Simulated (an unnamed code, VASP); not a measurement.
# Al2O3 (amorphous Al2O3 at 3.05 g/cm^3) in two plane-wave programs

Aim: how closely do two programs agree when they are given the same cell, functional and k mesh? Of the first pair: The structure shown is the start of the unnamed-code relaxation below; VASP solves that cell, so the two are compared at the walk's first step.

Main program and level: unnamed code; plane waves, with VASP 6.6.1 beside it; PBE.

## (1) The starting structure

The cell holds 90 atoms: 36 Al and 54 O. Cell: a = 9.997 Å, b = 9.997 Å, c = 9.997 Å, α = 90.0°, β = 90.0°, γ = 90.0°. As first built, before any earlier steps moved the atoms or strained the cell (in the runner's words): 90 atoms (36 Al, 54 O) placed at random at 3.05 g/cm^3, melted at 5000 K for 10 ps at fixed volume with the Morse and Coulomb pair potential with partial charges (Pedone, Malavasi, Menziani, Cormack and Segre, J. Phys. Chem. B 110, 11780 (2006)). Quenched from 5000 K to 300 K at 50 K/ps and fixed volume, held 5 ps, then minimised at fixed cell.

## (2) the unnamed code: relaxation, PBE

The unnamed code runs on its default PAW (the set named soft_2) files.

The two programs are compared at the cell with which this relaxation starts, whose forces are those of its first step.

File input.yaml:

```yaml
crystal:
  lattice:
    - [9.9973, 0.0, 0.0]
    - [0.0, 9.9973, 0.0]
    - [0.0, 0.0, 9.9973]
  atoms:
    - { symbol: Al, position: [0.93878, 0.49719, 0.5196] }
    - { symbol: Al, position: [0.37546, 0.64822, 0.5628] }
    - { symbol: Al, position: [0.47858, 0.49674, 0.07372] }
    - { symbol: Al, position: [0.1673, 0.17558, 0.35072] }
    - { symbol: Al, position: [0.02076, 0.99935, 0.09971] }
    - { symbol: Al, position: [0.74255, 0.39364, 0.91041] }
    - { symbol: Al, position: [0.08166, 0.94562, 0.53779] }
    - { symbol: Al, position: [0.48241, 0.07654, 0.91155] }
    - { symbol: Al, position: [0.24314, 0.746, 0.07564] }
    - { symbol: Al, position: [0.26702, 0.50365, 0.31224] }
    - { symbol: Al, position: [0.08401, 0.30293, 0.12352] }
    - { symbol: Al, position: [0.64452, 0.16026, 0.39724] }
    - { symbol: Al, position: [0.93127, 0.7349, 0.70583] }
    - { symbol: Al, position: [0.02648, 0.36831, 0.80255] }
    - { symbol: Al, position: [0.29014, 0.30819, 0.88088] }
    - { symbol: Al, position: [0.72766, 0.81098, 0.91292] }
    - { symbol: Al, position: [0.7574, 0.7182, 0.22869] }
    - { symbol: Al, position: [0.2365, 0.38791, 0.60736] }
    - { symbol: Al, position: [0.54822, 0.29351, 0.67606] }
    - { symbol: Al, position: [0.26759, 0.85771, 0.32065] }
    - { symbol: Al, position: [0.02688, 0.72344, 0.29135] }
    - { symbol: Al, position: [0.52897, 0.87977, 0.45032] }
    - { symbol: Al, position: [0.3211, 0.08726, 0.5516] }
    - { symbol: Al, position: [0.54665, 0.90906, 0.17216] }
    - { symbol: Al, position: [0.60707, 0.98176, 0.70382] }
    - { symbol: Al, position: [0.81069, 0.38886, 0.2786] }
    - { symbol: Al, position: [0.80872, 0.90988, 0.48818] }
    - { symbol: Al, position: [0.95469, 0.61261, 0.98967] }
    - { symbol: Al, position: [0.87459, 0.09365, 0.85977] }
    - { symbol: Al, position: [0.90865, 0.20343, 0.54705] }
    - { symbol: Al, position: [0.56743, 0.57973, 0.36259] }
    - { symbol: Al, position: [0.45289, 0.74524, 0.86339] }
    - { symbol: Al, position: [0.20682, 0.63201, 0.81975] }
    - { symbol: Al, position: [0.66506, 0.58306, 0.67764] }
    - { symbol: Al, position: [0.72426, 0.14312, 0.1028] }
    - { symbol: Al, position: [0.1965, 0.98732, 0.84244] }
    - { symbol: O, position: [0.37997, 0.3175, 0.71212] }
    - { symbol: O, position: [0.50368, 0.91169, 0.84252] }
    - { symbol: O, position: [0.03141, 0.1057, 0.46493] }
    - { symbol: O, position: [0.90455, 0.66925, 0.14426] }
    - { symbol: O, position: [0.85122, 0.0269, 0.10453] }
    - { symbol: O, position: [0.93429, 0.37118, 0.16395] }
    - { symbol: O, position: [0.4464, 0.51073, 0.25783] }
    - { symbol: O, position: [0.09209, 0.68936, 0.70767] }
    - { symbol: O, position: [0.72351, 0.53717, 0.30498] }
    - { symbol: O, position: [0.77953, 0.22518, 0.95392] }
    - { symbol: O, position: [0.57474, 0.14901, 0.77496] }
    - { symbol: O, position: [0.11068, 0.29385, 0.949] }
    - { symbol: O, position: [0.6456, 0.47097, 0.02804] }
    - { symbol: O, position: [0.83391, 0.60489, 0.62285] }
    - { symbol: O, position: [0.58165, 0.00367, 0.3303] }
    - { symbol: O, position: [0.19906, 9.0e-05, 0.65949] }
    - { symbol: O, position: [0.11549, 0.83632, 0.41096] }
    - { symbol: O, position: [0.3791, 0.78608, 0.45818] }
    - { symbol: O, position: [0.47028, 0.01152, 0.57912] }
    - { symbol: O, position: [0.37669, 0.86479, 0.17767] }
    - { symbol: O, position: [0.93403, 0.88209, 0.60803] }
    - { symbol: O, position: [0.39103, 0.36758, 0.00078] }
    - { symbol: O, position: [0.12748, 0.62475, 0.98046] }
    - { symbol: O, position: [0.28652, 0.51647, 0.49496] }
    - { symbol: O, position: [0.19235, 0.35398, 0.26218] }
    - { symbol: O, position: [0.70959, 0.23699, 0.25066] }
    - { symbol: O, position: [0.20074, 0.45409, 0.79006] }
    - { symbol: O, position: [0.65779, 0.41716, 0.74733] }
    - { symbol: O, position: [0.84753, 0.82299, 0.34608] }
    - { symbol: O, position: [0.77326, 0.08617, 0.50202] }
    - { symbol: O, position: [0.36406, 0.6688, 0.73137] }
    - { symbol: O, position: [0.40763, 0.64703, 0.00209] }
    - { symbol: O, position: [0.24682, 0.24074, 0.50995] }
    - { symbol: O, position: [0.27868, 0.03148, 0.38218] }
    - { symbol: O, position: [0.00302, 0.58394, 0.39318] }
    - { symbol: O, position: [0.25445, 0.83642, 0.90884] }
    - { symbol: O, position: [0.54899, 0.58668, 0.5399] }
    - { symbol: O, position: [0.92392, 0.20055, 0.72663] }
    - { symbol: O, position: [0.90597, 0.46732, 0.88446] }
    - { symbol: O, position: [0.88176, 0.73436, 0.87707] }
    - { symbol: O, position: [0.86204, 0.34675, 0.45109] }
    - { symbol: O, position: [0.04532, 0.39735, 0.61899] }
    - { symbol: O, position: [0.31445, 0.11716, 0.88708] }
    - { symbol: O, position: [0.03413, 0.01845, 0.9128] }
    - { symbol: O, position: [0.75754, 0.96425, 0.82166] }
    - { symbol: O, position: [0.10504, 0.85931, 0.15034] }
    - { symbol: O, position: [0.56781, 0.06238, 0.06189] }
    - { symbol: O, position: [0.667, 0.80533, 0.07801] }
    - { symbol: O, position: [0.57023, 0.26615, 0.50764] }
    - { symbol: O, position: [0.62717, 0.69325, 0.81101] }
    - { symbol: O, position: [0.59305, 0.75189, 0.31787] }
    - { symbol: O, position: [0.6612, 0.85952, 0.57145] }
    - { symbol: O, position: [0.21922, 0.65626, 0.24136] }
    - { symbol: O, position: [0.09359, 0.13507, 0.18724] }
kpoints:
  mp_grid: { grid: [1, 1, 1] }
hamiltonian:
  xc: pbe
scf:
  occupations: { method: fixed }
output:
  forces: true
relax:
  f_tol: 0.05
  max_steps: 150
  cell: {}
```

Launch:

```sh
> dft run input.yaml --threads 4 --pin off --max-ram 8192MiB --backend cpu --events-out ev --progress --plain --runs-dir out
```

Numbers of over 12 decimals in the logs are rounded to 6 here.

What it wrote:

```text
Engine: dft, x86_64-unknown-linux-gnu
Pseudopotentials: kind: paw
Pseudopotential: Al, paw, valence charge 3, recommended cutoff 420 eV (normal), Al.paw
Pseudopotential: O, paw, valence charge 6, recommended cutoff 420 eV (normal), O.paw
Functional definition: PBE
  parameter kappa = 0.804
  parameter beta = 0.066725
  exchange = pbe_x(kappa = kappa, mu = beta*pi^2/3)
  correlation = pbe_c(beta = beta)
Crystal: 90 atoms, lattice volume = 999.190 Å³
Basis set: ecut = 420 eV, 19549 PW (Γ), exchange–correlation on 144×144×144 points (8 copies of the dense FFT grid, shifted against one another)
Bands: 306, of which v1, the nominal top of the filled ones, is band 216 counted from 1 (215 counted from 0)
Symmetry: 1 space group operations
Space group: P1 (ITA 1), of the structure as read, at distance tolerance 1.0e-4 Å
k-points: 1
Non-local potential: Al, projectors of the file, l = 0: 2, l = 1: 2, l = 2: 1
Non-local potential: O, projectors of the file, l = 0: 2, l = 1: 2, l = 2: 1
PAW form: soft (Blöchl's): semilocal exchange-correlation on the pseudo side does not see the compensation charge
PAW one-centre angular grid: Al, 110 points (default); XC on 64 Gauss nodes
PAW one-centre angular grid: O, 110 points (default); XC on 64 Gauss nodes
Initial density: superposition of atomic densities (neutral atoms: chi_scale 0, normalization atom), corrected by the library's trained network
Initial wavefunctions: pseudopotential atomic-orbital guess
Functional: x = pbe(κ = 0.804, μ = 0.219515), c = pbe(β = 0.066725)
SCF iter   1: F=—  HF=-50114.836684 eV  |F-HF|=—  |Δ(HF+E_count)|=         —  Δρ=2.30e-3  dr2=7.40e-2  ethr=1.77e-3  ⟨swp⟩=5.0  Hψ=991  notcnv=0  defer=88
preconditioner: auto → Resta (q_TF=auto, 2.372 Å⁻¹)  ε∞=3.4  [insulator: Δε(μ)=3.666 eV  Ē_g=15.727 eV  n_scr=250 (ndim 8)  ℏωp=24.4 eV  f_vac=0.030  ε∞_Penn≈3.4]
SCF iter   2: F=—  HF=-50114.830055 eV  |F-HF|=—  |Δ(HF+E_count)|=   6.63e-3  Δρ=1.28e-3  dr2=1.85e-2  ethr=1.71e-5  ⟨swp⟩=3.0  Hψ=533  notcnv=0  defer=88
SCF iter   3: F=—  HF=-50114.832168 eV  |F-HF|=—  |Δ(HF+E_count)|=   2.11e-3  Δρ=5.78e-4  dr2=5.04e-3  ethr=4.29e-6  ⟨swp⟩=2.0  Hψ=393  notcnv=0  defer=62
automatic band count: iteration 3 solves 280 bands in place of 306: the levels show a gap, and the empty bands left out lie too high to hold charge; the band table lists the bands solved (type scf.n_extra_bands for more)
SCF iter   4: F=—  HF=-50114.832168 eV  |F-HF|=—  |Δ(HF+E_count)|=   3.33e-7  Δρ=1.67e-4  dr2=2.79e-4  ethr=1.17e-6  ⟨swp⟩=2.0  Hψ=386  notcnv=0  defer=62
SCF iter   5: F=—  HF=-50114.832293 eV  |F-HF|=—  |Δ(HF+E_count)|=   1.25e-4  Δρ=1.10e-4  dr2=9.44e-5  ethr=6.46e-8  ⟨swp⟩=2.0  Hψ=409  notcnv=0  defer=62
SCF iter   6: F=—  HF=-50114.834170 eV  |F-HF|=—  |Δ(HF+E_count)|=   1.88e-3  Δρ=2.88e-5  dr2=7.76e-6  ethr=2.19e-8  ⟨swp⟩=3.0  Hψ=450  notcnv=0  defer=57
SCF iter   7: F=—  HF=-50114.834175 eV  |F-HF|=—  |Δ(HF+E_count)|=   5.33e-6  Δρ=8.13e-6  dr2=6.91e-7  ethr=1.80e-9  ⟨swp⟩=2.0  Hψ=392  notcnv=0  defer=57
SCF iter   8: F=—  HF=-50114.834176 eV  |F-HF|=—  |Δ(HF+E_count)|=   1.06e-6  Δρ=6.29e-6  dr2=3.02e-7  ethr=1.60e-10  ⟨swp⟩=2.0  Hψ=439  notcnv=0  defer=57
SCF iter   9: F=-50114.834176 eV  HF=-50114.834176 eV  |F-HF|=1.11e-8  |Δ(HF+E_count)|=   1.98e-8  Δρ=1.40e-6  dr2=1.69e-8  ethr=2.31e-11  ⟨swp⟩=2.0  Hψ=913  notcnv=0
SCF 1 converged in 9 iterations: F = -50114.834176 eV  dr2 = 1.69e-8
  greatest PAW one-centre occupation: 0.863 electrons in one spin orbital (limit 2), on the O atom at site 43 (counted from 0), in its partial waves of l = 0
relax step   1: F+E_penalty+E_count = -50114.83417595 eV  Δ(F+E_penalty+E_count) = +0.000e0 eV  max|allowed force component| = 1.508e0 eV/Å  Δτ_max = 0.0000 Å  P = +2.429 GPa  Ω = 999.190 Å³  (9 SCF iters, dr2 threshold 1.00e-7 eV, accepted)
Crystal: 90 atoms, lattice volume = 1000.939 Å³
Basis set: ecut = 420 eV, 19563 PW (Γ), exchange–correlation on 144×144×144 points (8 copies of the dense FFT grid, shifted against one another)
Initial density: handed on by an earlier stage of this run
Initial wavefunctions: those handed on with the density
iter 1 solved again at ethr=5.96e-5 eV; its pass at ethr=3.10e-3 eV (dr2=2.58e-1 eV) is discarded
SCF iter   1: F=—  HF=-50116.071214 eV  |F-HF|=—  |Δ(HF+E_count)|=         —  Δρ=4.98e-3  dr2=2.58e-1  ethr=5.96e-5  ⟨swp⟩=2.0  Hψ=880  notcnv=0  defer=62
automatic band count: iteration 1 solves 280 bands in place of 306: the levels show a gap, and the empty bands left out lie too high to hold charge; the band table lists the bands solved (type scf.n_extra_bands for more)
preconditioner: auto → Resta (q_TF=auto, 2.372 Å⁻¹)  ε∞=3.7  [insulator: Δε(μ)=3.575 eV  Ē_g=14.891 eV  n_scr=248 (ndim 8)  ℏωp=24.4 eV  f_vac=0.031  ε∞_Penn≈3.7]
[...]
atom  77  O      0.00282027     0.00036931     0.00202031
  atom  78  O      0.00144170    -0.00072339     0.00155085
  atom  79  O     -0.00210066    -0.00140849    -0.00224166
  atom  80  O      0.00266871    -0.00073735     0.00045291
  atom  81  O     -0.00112580     0.00066447     0.00009274
  atom  82  O     -0.00017968    -0.00004259    -0.00012266
  atom  83  O      0.00261744    -0.00002805    -0.00097515
  atom  84  O      0.00063391     0.00106597     0.00152904
  atom  85  O     -0.00306565    -0.00025295     0.00023325
  atom  86  O     -0.00029124    -0.00113717    -0.00216138
  atom  87  O     -0.00031602    -0.00227521    -0.00232218
  atom  88  O     -0.00057559     0.00056805    -0.00052186
  atom  89  O      0.00521739    -0.00173226    -0.00314036
  atom  90  O      0.00187110     0.00204159    -0.00083775
  max |Σ_I F_I| component: 1.11e-4 eV/Å
--- Stress (GPa, compression-positive) ---
        0.017124      -0.003585      -0.001432
       -0.003580      -0.000517      -0.004428
       -0.001445      -0.004407      -0.000377
  P = ⅓ Tr σ = 0.0054 GPa (0.054 kbar)
--- Relaxed structure (7 steps of the walk, 7 accepted, 2 SCFs on fresh bases) ---
  F+E_penalty+E_count = -50116.93139505 eV   max|allowed force component| = 8.860e-3 eV/Å   (the final SCF, on the basis selected at the relaxed cell)
  cell:  # Å, volume = 998.0340 Å³
    - [10.263256, -0.00766137, 0.046780]
    - [-0.00766137, 9.864958, -0.028963]
    - [0.046780, -0.028963, 9.857762]
  atoms:
    - { symbol: Al, position: [0.943927, 0.502914, 0.522271] }
    - { symbol: Al, position: [0.378023, 0.645314, 0.558945] }
    - { symbol: Al, position: [0.479783, 0.488953, 0.067286] }
    - { symbol: Al, position: [0.169517, 0.174633, 0.349987] }
    - { symbol: Al, position: [0.024482, 0.995519, 0.095428] }
    - { symbol: Al, position: [0.737276, 0.398131, 0.907139] }
    - { symbol: Al, position: [0.082556, 0.950262, 0.538667] }
    - { symbol: Al, position: [0.478467, 0.086334, 0.922076] }
    - { symbol: Al, position: [0.248466, 0.740452, 0.074902] }
    - { symbol: Al, position: [0.269601, 0.501042, 0.309528] }
    - { symbol: Al, position: [0.078668, 0.305181, 0.126146] }
    - { symbol: Al, position: [0.649939, 0.165783, 0.402218] }
    - { symbol: Al, position: [0.931698, 0.735629, 0.709823] }
    - { symbol: Al, position: [0.023076, 0.355969, 0.803736] }
    - { symbol: Al, position: [0.286678, 0.305286, 0.883650] }
    - { symbol: Al, position: [0.722857, 0.809270, 0.912316] }
    - { symbol: Al, position: [0.758276, 0.725080, 0.229711] }
    - { symbol: Al, position: [0.234430, 0.382474, 0.609437] }
    - { symbol: Al, position: [0.540775, 0.294477, 0.675515] }
    - { symbol: Al, position: [0.265753, 0.850753, 0.319310] }
    - { symbol: Al, position: [0.023031, 0.730021, 0.291865] }
    - { symbol: Al, position: [0.533273, 0.881344, 0.454804] }
    - { symbol: Al, position: [0.325616, 0.083860, 0.546846] }
    - { symbol: Al, position: [0.542730, 0.907520, 0.176422] }
[...]
- { symbol: Al, position: [0.874985, 0.085338, 0.876964] }
    - { symbol: Al, position: [0.918498, 0.215314, 0.554830] }
    - { symbol: Al, position: [0.567299, 0.579978, 0.354033] }
    - { symbol: Al, position: [0.444587, 0.744984, 0.863172] }
    - { symbol: Al, position: [0.198058, 0.633553, 0.815694] }
    - { symbol: Al, position: [0.663341, 0.586979, 0.673458] }
    - { symbol: Al, position: [0.724496, 0.144714, 0.100421] }
    - { symbol: Al, position: [0.202771, 0.981540, 0.840973] }
    - { symbol: O, position: [0.371777, 0.313219, 0.712308] }
    - { symbol: O, position: [0.502687, 0.915664, 0.851447] }
    - { symbol: O, position: [0.034866, 0.111069, 0.465943] }
    - { symbol: O, position: [0.909363, 0.679243, 0.148705] }
    - { symbol: O, position: [0.855831, 0.029149, 0.072255] }
    - { symbol: O, position: [0.934865, 0.393340, 0.148712] }
    - { symbol: O, position: [0.443845, 0.502096, 0.254882] }
    - { symbol: O, position: [0.087728, 0.680088, 0.693322] }
    - { symbol: O, position: [0.725926, 0.547635, 0.297715] }
    - { symbol: O, position: [0.770858, 0.227810, 0.949290] }
    - { symbol: O, position: [0.571945, 0.153307, 0.782253] }
    - { symbol: O, position: [0.113983, 0.289014, 0.950188] }
    - { symbol: O, position: [0.646664, 0.479204, 0.031600] }
    - { symbol: O, position: [0.830904, 0.610582, 0.621552] }
    - { symbol: O, position: [0.583689, 0.00893858, 0.331901] }
    - { symbol: O, position: [0.206112, -0.00334339, 0.658382] }
    - { symbol: O, position: [0.116756, 0.828827, 0.416474] }
    - { symbol: O, position: [0.379927, 0.788514, 0.455365] }
    - { symbol: O, position: [0.475899, 0.00972631, 0.581597] }
    - { symbol: O, position: [0.373445, 0.864442, 0.169015] }
    - { symbol: O, position: [0.934584, 0.890957, 0.615607] }
    - { symbol: O, position: [0.400349, 0.347192, 0.00378389] }
    - { symbol: O, position: [0.127513, 0.619618, 0.983841] }
    - { symbol: O, position: [0.281574, 0.514327, 0.492518] }
[...]
- { symbol: O, position: [0.566985, 0.066912, 0.074310] }
    - { symbol: O, position: [0.671050, 0.809010, 0.085312] }
    - { symbol: O, position: [0.561785, 0.276466, 0.501739] }
    - { symbol: O, position: [0.617846, 0.696194, 0.811750] }
    - { symbol: O, position: [0.590930, 0.758639, 0.316043] }
    - { symbol: O, position: [0.664152, 0.859418, 0.575806] }
    - { symbol: O, position: [0.222382, 0.660471, 0.244298] }
    - { symbol: O, position: [0.084464, 0.135250, 0.190418] }
```

Wall time 57 s (4 threads of Intel Xeon Platinum 8488C (Sapphire Rapids), shared host); peak memory 1.2 GiB.

(Part 1 of 2 ends here.)

[Lines on the potential files, build, host, timing and source positions are cut from VASP's logs without a mark.]

[Logs are printed without paths, hosts, clocks, repeated set-up lines and the standing remarks that a program may print on its own settings, such as how far it seeks lower states.]

[Hosts, paths, dates, database ids (printed as entryN), source tags and the programs' standing remarks are cut or masked in the printed files.]

[VASP runs that did not converge can be left out without a line of their own.]
